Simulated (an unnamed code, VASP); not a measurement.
## Hg12BiS11 (Bi_S): VASP beside the unnamed code

One calculation is typed for both programs; each brings its own data sets. How far apart do they land? The cell is taken from a series of runs on this material, whose earlier steps may have relaxed, scaled, displaced or heated it; both programs get it as it stands.

Calculated with the unnamed code; plane waves, with VASP 6.6.1 beside it; HSE06.

In doubt: a hybrid run on one k-point, which bears on gaps, levels and energies.

**1. Starting point**

The cell holds 24 atoms: 12 Hg, 11 S and 1 Bi. Cell: a = 8.932 Å, b = 8.932 Å, c = 9.760 Å, α = 90.0°, β = 90.0°, γ = 120.0°. It derives from HgS (HgS (P3_221)). Nearest the centre at fractional (0.723, 0.723, 0.500): Bi24 at 0.55 Å, Hg12 at 2.41 Å, Hg10 at 2.49 Å, Hg6 at 3.52 Å, Hg7 at 3.53 Å, Hg1 at 3.94 Å, Hg3 at 3.95 Å, S14 at 4.18 Å.

Coordinates:

```
Hg S Bi
1.0
     8.93234    0.00000    0.00000
    -4.46617    7.73564    0.00000
     0.00000    0.00000    9.76041
Hg S Bi
12 11 1
Cartesian
  1.3245 0.3256 6.5848
  1.6343 2.8781 0.0509
  -0.2878 1.2269 3.0538
  -1.3303 3.5153 6.1131
  -0.4872 6.6429 0.2971
  5.9830 4.6959 2.8794
  1.0695 7.5891 6.8405
  6.0183 2.8963 9.4409
  3.6973 0.6705 3.6138
  3.3014 3.9305 6.7342
  4.1684 7.0819 9.6927
  1.6321 4.9398 3.2062
  -2.0881 7.4880 1.8650
  1.1725 1.9565 4.8199
  7.5489 1.9348 7.8829
  0.1281 3.7489 1.6619
  -1.3211 5.2657 4.5171
  -3.1458 6.2502 8.1396
  7.1009 0.3391 1.4700
  5.1475 1.5888 5.2486
  3.0971 1.9581 8.1866
  4.5044 3.9676 1.1628
  1.1861 5.9118 8.5345
  3.4060 6.1043 5.0126
```

**2. The unnamed code: single point, HSE06**

The unnamed code runs on its default PAW (the set named soft_2) files.

A single point takes one fixed geometry, so differences don't come from the geometry; what else differs is listed under the comparison.

input.yaml

```yaml
crystal:
  checkpoint: "../q0_M1.relax.run"
  host: checkpoint
basis:
  ecutwfc: 420
  xc_grid: 2
hamiltonian:
  xc: hse06
kpoints:
  mp_grid: { grid: [1, 1, 1] }
magnetization:
  spin_polarized: true
  initial_magnetization: 1
  spin_locking: { lock_magnetization: hard }
scf:
  occupations: { method: fixed }
  max_iter: 80
output:
  forces: true
  charged_corrections:
    epsilon: [5.74, 5.74, 7.95]
    static_epsilon: [9.75, 9.75, 12.79]
    defect_position: [0.723313, 0.723313, 0.5]
  eigenvalues: true
  eigenstates: { localisation: true }
  populations: true
  efg: {}
  write_density: true
  write_potential: true
  volumetric_format: npy
checkpoint:
  read: "../q0_M1.relax.run"
  write: "../q0_M1.hyb.run"
  compress: false
  write_wavefunctions: false
  write_every: 100000
```

Run with:

```
$ dft run input.yaml --threads 4 --pin off --max-ram 9420MiB --backend cpu --events-out ev --progress --plain --runs-dir out
```

Numbers of over 12 decimals in the logs are rounded to 6 here.

The log of the run:

```text
Warning: checkpoint.read: hamiltonian.xc differs: saved pbe, current hse06; the SCF iterates under this deck's functional from the saved state
crystal.checkpoint: the structure is that of <dir>, a `relax` run, at its step 11: its result, under pbe at a charge of 0 e; 24 atoms read, 0 with a starting moment; this deck's functional is hse06; crystal.structure_sha256 for this input is
exact exchange: scf.exx.singularity resolves to wigner_seitz, which cuts the screened interaction at the faces of the exchange supercell's Wigner-Seitz cell, so that each pair interacts once, at the shortest of its separations (the periodic images that this leaves out come, for a point-like exchange hole, to about 0.024 eV on a filled level). The cut falls within the interaction's reach, and what an exchange supercel [...]
Hg, Bi: output.efg is read without spin–orbit coupling, which moves field gradients at and beside such atoms by some per cent and up to a factor of two; PAW files take it under magnetization.noncollinear and magnetization.spin_orbit
Engine: dft, aarch64-unknown-linux-gnu
Pseudopotentials: kind: paw
Pseudopotential: Hg, paw, valence charge 20, recommended cutoff 420 eV (normal), Hg.paw
Pseudopotential: S, paw, valence charge 6, recommended cutoff 420 eV (normal), S.paw
Pseudopotential: Bi, paw, valence charge 15, recommended cutoff 420 eV (normal), Bi.paw
Functional definition: HSE06
  parameter a = 0.25
  parameter omega = 0.11/bohr
  exchange = pbe_x - a*pbe_x_sr(omega) + a*exact_x_sr(omega)
  correlation = pbe_c
davidson cushion auto → on  (no smearing: the cushion is to keep the highest requested band from converging to the state above it; pin scf.eigensolver.cushion to override)
Crystal: 24 atoms, lattice volume = 674.419 Å³
Basis set: ecut = 420 eV, 13167 PW (Γ), exchange–correlation on 120×120×144 points (8 copies of the dense FFT grid, shifted against one another)
Bands: 194, of which v1, the nominal top of the filled ones, is band 161 counted from 1 (160 counted from 0)
Symmetry: 1 space group operations
Space group: P1 (ITA 1), of the structure as read, at distance tolerance 8.8e-5 Å
Magnetic group: BNS 1.1 (UNI 1), of the structure as read, at distance tolerance 8.8e-5 Å
k-points: 1
Non-local potential: Hg, projectors of the file, l = 0: 3, l = 1: 2, l = 2: 2, l = 3: 1
Non-local potential: S, projectors of the file, l = 0: 2, l = 1: 2, l = 2: 2
Non-local potential: Bi, projectors of the file, l = 0: 2, l = 1: 2, l = 2: 2, l = 3: 2
PAW form: soft (Blöchl's): semilocal exchange-correlation on the pseudo side does not see the compensation charge
PAW frozen core: Hg, regenerated for the run's functional, and the local potential with it (the file was generated under x = pbe(κ = 0.804, μ = 0.219515), c = pbe(β = 0.066725))
PAW frozen core: S, regenerated for the run's functional, and the local potential with it (the file was generated under x = pbe(κ = 0.804, μ = 0.219515), c = pbe(β = 0.066725))
PAW frozen core: Bi, regenerated for the run's functional, and the local potential with it (the file was generated under x = pbe(κ = 0.804, μ = 0.219515), c = pbe(β = 0.066725))
PAW one-centre angular grid: Hg, 590 points (default); XC on 64 Gauss nodes
PAW one-centre angular grid: S, 110 points (default); XC on 64 Gauss nodes
PAW one-centre angular grid: Bi, 590 points (default); XC on 64 Gauss nodes
Initial density: read from a saved state, or passed on in memory by an earlier SCF of this step, an earlier step, the calling program or the single point that the run made first
Starting moments: Σ|m| = 1 μB on 24 of 24 sites; this step starts from the density that it was given
Initial wavefunctions: pseudopotential atomic-orbital guess
[...]
atom   5  S  V_zz =   -12.847551   η = 0.8906   by run symmetry: allowed
            electrostatic potential = -1633.923219 V   contact ρ = 19748.111879 e/Å³   contact ρ_s (e/Å³): all electrons -0.011057, valence -0.010299
  atom   6  S  V_zz =   -16.321684   η = 0.4391   by run symmetry: allowed
            electrostatic potential = -1633.927869 V   contact ρ = 19747.907514 e/Å³   contact ρ_s (e/Å³): all electrons -0.011777, valence -0.011729
  atom   7  Hg V_zz =   -74.988049   η = 0.1291   by run symmetry: allowed
            electrostatic potential = -16787.103012 V   contact ρ = 14096133.196636 e/Å³   contact ρ_s (e/Å³): all electrons -0.267765, valence -0.266265
  atom   8  Hg V_zz =   -72.335877   η = 0.0435   by run symmetry: allowed
            electrostatic potential = -16787.200239 V   contact ρ = 14096101.960383 e/Å³   contact ρ_s (e/Å³): all electrons +0.764823, valence +0.767168
  atom   9  Hg V_zz =   -72.520073   η = 0.1490   by run symmetry: allowed
            electrostatic potential = -16787.011977 V   contact ρ = 14096112.698949 e/Å³   contact ρ_s (e/Å³): all electrons -1.205505, valence -1.154594
  atom  10  S  V_zz =   -11.957007   η = 0.8185   by run symmetry: allowed
            electrostatic potential = -1634.081044 V   contact ρ = 19748.695805 e/Å³   contact ρ_s (e/Å³): all electrons +0.029766, valence +0.027904
  atom  11  S  V_zz =   -16.931194   η = 0.4447   by run symmetry: allowed
            electrostatic potential = -1633.916781 V   contact ρ = 19748.179924 e/Å³   contact ρ_s (e/Å³): all electrons +0.082402, valence +0.094898
  atom  12  S  V_zz =   -17.739216   η = 0.3577   by run symmetry: allowed
            electrostatic potential = -1634.058371 V   contact ρ = 19748.425394 e/Å³   contact ρ_s (e/Å³): all electrons -0.006840, valence -0.006526
  atom  13  Hg V_zz =   -69.274771   η = 0.0866   by run symmetry: allowed
            electrostatic potential = -16787.026149 V   contact ρ = 14096098.780733 e/Å³   contact ρ_s (e/Å³): all electrons -3.564619, valence -3.475149
  atom  14  Hg V_zz =   -73.868980   η = 0.0063   by run symmetry: allowed
            electrostatic potential = -16787.119956 V   contact ρ = 14096105.243221 e/Å³   contact ρ_s (e/Å³): all electrons -0.078251, valence -0.080584
  atom  15  Hg V_zz =   -73.435840   η = 0.2237   by run symmetry: allowed
            electrostatic potential = -16787.124931 V   contact ρ = 14096123.485805 e/Å³   contact ρ_s (e/Å³): all electrons -0.420459, valence -0.419198
  atom  16  S  V_zz =   -18.315512   η = 0.3767   by run symmetry: allowed
            electrostatic potential = -1634.102592 V   contact ρ = 19748.298262 e/Å³   contact ρ_s (e/Å³): all electrons -0.013403, valence -0.013109
  atom  17  S  V_zz =   -17.423810   η = 0.4116   by run symmetry: allowed
            electrostatic potential = -1633.973718 V   contact ρ = 19748.022490 e/Å³   contact ρ_s (e/Å³): all electrons +0.100015, valence +0.116703
  atom  18  S  V_zz =   -12.368796   η = 0.6468   by run symmetry: allowed
            electrostatic potential = -1634.074323 V   contact ρ = 19748.878746 e/Å³   contact ρ_s (e/Å³): all electrons +0.018698, valence +0.017538
  atom  19  Hg V_zz =   -70.280764   η = 0.0668   by run symmetry: allowed
            electrostatic potential = -16787.389382 V   contact ρ = 14096274.787020 e/Å³   contact ρ_s (e/Å³): all electrons -6.657175, valence -6.646316
  atom  20  Hg V_zz =   -73.073907   η = 0.0324   by run symmetry: allowed
            electrostatic potential = -16787.228390 V   contact ρ = 14096098.186069 e/Å³   contact ρ_s (e/Å³): all electrons -0.037623, valence -0.038610
  atom  21  Hg V_zz =   -69.323216   η = 0.0747   by run symmetry: allowed
            electrostatic potential = -16787.391827 V   contact ρ = 14096265.522253 e/Å³   contact ρ_s (e/Å³): all electrons -6.528614, valence -6.516561
  atom  22  S  V_zz =   -19.272793   η = 0.3759   by run symmetry: allowed
            electrostatic potential = -1633.995308 V   contact ρ = 19748.094131 e/Å³   contact ρ_s (e/Å³): all electrons +0.010859, valence +0.012152
  atom  23  Bi V_zz =   -22.033362   η = 0.7636   by run symmetry: allowed
            electrostatic potential = -17827.176560 V   contact ρ = 17862485.061217 e/Å³   contact ρ_s (e/Å³): all electrons -10.164412, valence -11.175642
  atom  24  S  V_zz =   -19.391455   η = 0.3858   by run symmetry: allowed
            electrostatic potential = -1634.058389 V   contact ρ = 19748.265832 e/Å³   contact ρ_s (e/Å³): all electrons +0.091755, valence +0.094618
--- Band table (eV) ---
  k-point 0 ↑: bands = [... 157 lower, 5.9488, 6.0717, 6.2407, 6.7026, 8.7897, 9.2833, 9.4444, 9.5733, ... 29 higher]
  k-point 0 ↓: bands = [... 157 lower, 5.9810, 6.1101, 6.2941, 8.2276, 8.8383, 9.3427, 9.4708, 9.6200, ... 29 higher]
--- Löwdin populations: 24 sites ---
  site symbol       q [e]    m [muB]
     0     Hg     18.9608     0.0003
     1     Hg     18.9918    -0.0004
     2     Hg     18.9657     0.0002
     3      S      6.9028     0.0001
     4      S      6.8966     0.0034
     5      S      6.8880    -0.0010
     6     Hg     18.9843    -0.0005
     7     Hg     18.9778     0.0009
     8     Hg     18.9752     0.0038
     9      S      6.9174    -0.0106
    10      S      6.8539     0.0585
    11      S      6.8458     0.0009
    12     Hg     18.9602     0.0089
    13     Hg     18.9717    -0.0006
    14     Hg     18.9807    -0.0008
    15      S      6.8459     0.0003
    16      S      6.8607     0.0816
    17      S      6.9091    -0.0091
    18     Hg     19.1606    -0.0136
    19     Hg     18.9698    -0.0003
    20     Hg     19.1641    -0.0132
    21      S      6.8632     0.0063
    22     Bi     15.4256     0.8537
    23      S      6.8686     0.0202
  spilling = 0.005794 (of n_electrons = 321.000000)
```

It took 1.9 min on 4 threads of Arm Neoverse V2, shared host; peak memory 1.9 GiB.

[end of part 1 of 2]

[Lines on the potential files, build, host, timing and source positions are cut from VASP's logs without a mark.]

[Logs are printed without paths, hosts, clocks, repeated set-up lines and the standing remarks that a program may print on its own settings, such as how far it seeks lower states.]

[Hosts, paths, dates, database ids (printed as entryN), source tags and the programs' standing remarks are cut or masked in the printed files.]

[VASP runs that did not converge can be left out without a line of their own.]
